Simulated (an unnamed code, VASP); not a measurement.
# Cross-check of InF3 (R-3c) between VASP and the unnamed code, part 2 of 2

One calculation is typed for both programs; each brings its own data sets. How far apart do they land? The two relaxations start from unlike cells of this crystal (the structure described is the unnamed code's start), so only their ends are compared.

VASP 6.6.1 and the unnamed code.

So far: The structure; the unnamed code: relaxation of cell and atoms, LDA; VASP: relaxation of cell and atoms, LDA.

### 3. VASP: relaxation of cell and atoms, LDA (continued)

Level of this step: LDA; plane waves and PAW (In_d, F) (VASP).

Numbers of over 12 decimals in the logs are rounded to 6 here.

Parts of OUTCAR (step 3):

```text
ion  position               nearest neighbor table
   1  0.000  0.000  0.000-   4 2.06   3 2.06   8 2.06   6 2.06   7 2.06   5 2.06   2 3.80   2 3.80
                             2 3.80   2 3.80   2 3.80   2 3.80
   2  0.500  0.500  0.500-   5 2.06   6 2.06   7 2.06   8 2.06   4 2.06   3 2.06   1 3.80   1 3.80
                             1 3.80   1 3.80   1 3.80   1 3.80
   3  0.909  0.250  0.591-   1 2.06   2 2.06
   4  0.250  0.591  0.909-   1 2.06   2 2.06
   5  0.409  0.091  0.750-   2 2.06   1 2.06
   6  0.750  0.409  0.091-   1 2.06   2 2.06
   7  0.091  0.750  0.409-   2 2.06   1 2.06
   8  0.591  0.909  0.250-   1 2.06   2 2.06

  LATTYP: Found a trigonal (rhomboedric) cell.
 ALAT       =     5.6746234544
 COS(alpha) =     0.6041830315

 Subroutine GETGRP returns: Found 12 space group operations
 (whereof  6 operations were pure point group operations)

The static configuration has the point symmetry S_6 .
 The point group associated with its full space group is D_3d.

 Found     32 irreducible k-points:

   k-points           NKPTS =     32   k-points in BZ     NKDIM =     32   number of bands    NBANDS=     42

   dimension x,y,z NGX =    48 NGY =   48 NGZ =   48
   dimension x,y,z NGXF=    96 NGYF=   96 NGZF=   96

   ENCUT  =  600.0 eV  44.10 Ry    6.64 a.u.  11.33 11.33 11.33*2*pi/ulx,y,z

   NELECT =      68.0000    total number of electrons

 k-points in reciprocal lattice and weights: Automatic mesh
   0.00000000  0.00000000  0.00000000       0.005
   0.16666667 -0.00000000  0.00000000       0.028
   0.33333333 -0.00000000  0.00000000       0.028
   0.50000000 -0.00000000  0.00000000       0.014
   0.16666667  0.16666667  0.00000000       0.028
   0.33333333  0.16666667  0.00000000       0.056
   0.50000000  0.16666667  0.00000000       0.056
  -0.33333333  0.16666667 -0.00000000       0.056
  -0.16666667  0.16666667  0.00000000       0.028
[...]
-0.33333333  0.50000000  0.33333333       0.028
   0.50000000  0.50000000  0.50000000       0.005

 average (electrostatic) potential at core
       1 -97.0244       2 -97.0244       3 -76.4165       4 -76.4165       5 -76.4165
       6 -76.4165       7 -76.4165       8 -76.4165

 E-fermi :   1.4169

 k-point     1 :       0.0000    0.0000    0.0000
  band No.  band energies     occupation
    ...
     30      -0.8884      2.00000
     31      -0.8651      2.00000
     32      -0.8651      2.00000
     33      -0.6845      2.00000
     34      -0.6845      2.00000
     35       3.5184      0.00000
     36       9.0873      0.00000
     37       9.8139      0.00000
     38      11.1723      0.00000
     39      11.1723      0.00000
    ...

 k-point     2 :       0.1667   -0.0000    0.0000
  band No.  band energies     occupation
    ...
     30      -0.9380      2.00000
     31      -0.9144      2.00000
     32      -0.8897      2.00000
     33      -0.7988      2.00000
     34      -0.7171      2.00000
     35       3.9741      0.00000
     36       8.5578      0.00000
     37      10.1646      0.00000
     38      10.7914      0.00000
     39      11.2483      0.00000
    ...

 k-point     3 :       0.3333   -0.0000    0.0000
  band No.  band energies     occupation
    ...
     30      -1.0423      2.00000
     31      -0.9837      2.00000
     32      -0.9636      2.00000
     33      -0.8324      2.00000
     34      -0.7948      2.00000
     35       5.0255      0.00000
     36       7.4911      0.00000
     37      10.4228      0.00000
     38      10.8161      0.00000
     39      11.0752      0.00000
    ...

  Total       -0.0122438     -0.0122438      0.0050571      0.0000000      0.0000000      0.0000000
  in kB       -0.1823370     -0.1823370      0.0753112      0.0000000      0.0000000      0.0000000
  external PRESSURE =      -0.0964543 kB  Pullay stress =       0.0000000 kB

  energy-cutoff  :      600.00
  volume of cell :      107.58
      direct lattice vectors                 reciprocal lattice vectors
     2.523254442  1.456801807  4.877965196     0.198156790  0.114405862  0.068334504
    -2.523254442  1.456801807  4.877965196    -0.198156790  0.114405862  0.068334504
    -0.000000000 -2.913603614  4.877965196     0.000000000 -0.228811724  0.068334504

 POSITION                                       TOTAL-FORCE (eV/Angst)
 -----------------------------------------------------------------------------------
      0.00000      0.00000      0.00000         0.000000      0.000000      0.000000
     -0.00000      0.00000      7.31695         0.000000      0.000000      0.000000
      1.66325     -0.03277      8.53644        -0.000714     -0.001237     -0.000000
     -0.86001     -1.42403      8.53644        -0.000714      0.001237      0.000000
      0.80324     -1.45680      6.09746        -0.001429      0.000000     -0.000000
      0.86001      1.42403      6.09746         0.000714     -0.001237     -0.000000
     -1.66325      0.03277      6.09746         0.000714      0.001237      0.000000
     -0.80324      1.45680      8.53644         0.001429      0.000000     -0.000000
 -----------------------------------------------------------------------------------
    total drift:                               -0.000001     -0.000000     -0.005324

  FREE ENERGIE OF THE ION-ELECTRON SYSTEM (eV)
  ---------------------------------------------------
  free  energy   TOTEN  =       -40.3477252619 eV

  energy  without entropy=      -40.3477252619  energy(sigma->0) =      -40.34772526

 reached required accuracy - stopping structural energy minimisation

 total charge
# of ion       s       p       d       tot
------------------------------------------
    1        0.570   0.634  10.126  11.329
    2        0.570   0.634  10.126  11.329
    3        1.725   4.344   0.000   6.069
    4        1.725   4.344   0.000   6.069
    5        1.725   4.344   0.000   6.069
    6        1.725   4.344   0.000   6.069
    7        1.725   4.344   0.000   6.069
    8        1.725   4.344   0.000   6.069
--------------------------------------------------
tot         11.489  27.334  20.251  59.074

[... 3 further parts left out ...]
```

CONTCAR:

```
InF3
   1.00000000000000
     2.5232544415416633    1.4568018069867019    4.8779651960078230
    -2.5232544415416633    1.4568018069867019    4.8779651960078230
    -0.0000000000000000   -2.9136036138732613    4.8779651960077652
  In              F
     2     6
Direct
     0.0000000000000000    0.0000000000000000    0.0000000000000000
     0.5000000000000000    0.5000000000000000    0.5000000000000000
     0.9091680816598983    0.2499999333999958    0.5908320868401055
     0.2499999424000046    0.5908321784401037    0.9091679810598984
     0.4091679900599000    0.0908320779400985    0.7500000340000028
     0.7500001256000011    0.4091678894599001    0.0908320868401055
     0.0908319863401002    0.7500001345000009    0.4091679810598983
     0.5908320779400985    0.9091679900599000    0.2500000340000028
```

The run keeps the 12 symmetry operations of its start, so it cannot find a distortion of lower symmetry.

### 4. Comparison

Known differences besides the potentials themselves: the two LDA forms differ slightly; the cutoff is 420 eV in the unnamed code and 600 eV in VASP; VASP's log shows a relativistic correction to its local exchange, the unnamed code's none; the unnamed code adds a Pulay correction to the stress that steers its cell, VASP none. Total energies have different zeros and are not compared.

Both answers:

| quantity | unnamed code | VASP | difference |
| --- | --- | --- | --- |
| volume (Å³) | 108.81 | 107.58 | +1.14 % |
| edge a after relaxation, in the typed setting (Å) | 5.669 | 5.682 | -0.22 % |

### 5. Results

| Property | Result |
| --- | --- |
| difference in volume (relaxation of cell and atoms, LDA) | 1.1 % |

In words: The difference in volume is 1.1 % (relaxation of cell and atoms, LDA), within the 1.2 % picked in this series as the mark of a large difference, as far as the stopping tolerances let one tell. How closely two codes agree says nothing of how well the functional describes the real material.

Measured cost of the runs behind these results (cell relaxation, LDA, InF3, 8 atoms, k-mesh 6×6×6), on shared hosts:

| program | cutoff | hardware | wall time |
| --- | --- | --- | --- |
| VASP | 600 eV | 2 MPI ranks of Intel Xeon 6975P-C (Granite Rapids) | not given |
| unnamed code | 420 eV | 1 thread of AMD EPYC 7R43 (Zen 3) | 73 s |

[Lines on the potential files, build, host, timing and source positions are cut from VASP's logs without a mark.]

[Logs are printed without paths, hosts, clocks, repeated set-up lines and the standing remarks that a program may print on its own settings, such as how far it seeks lower states.]

[Hosts, paths, dates, database ids (printed as entryN), source tags and the programs' standing remarks are cut or masked in the printed files.]

[VASP runs that did not converge can be left out without a line of their own.]
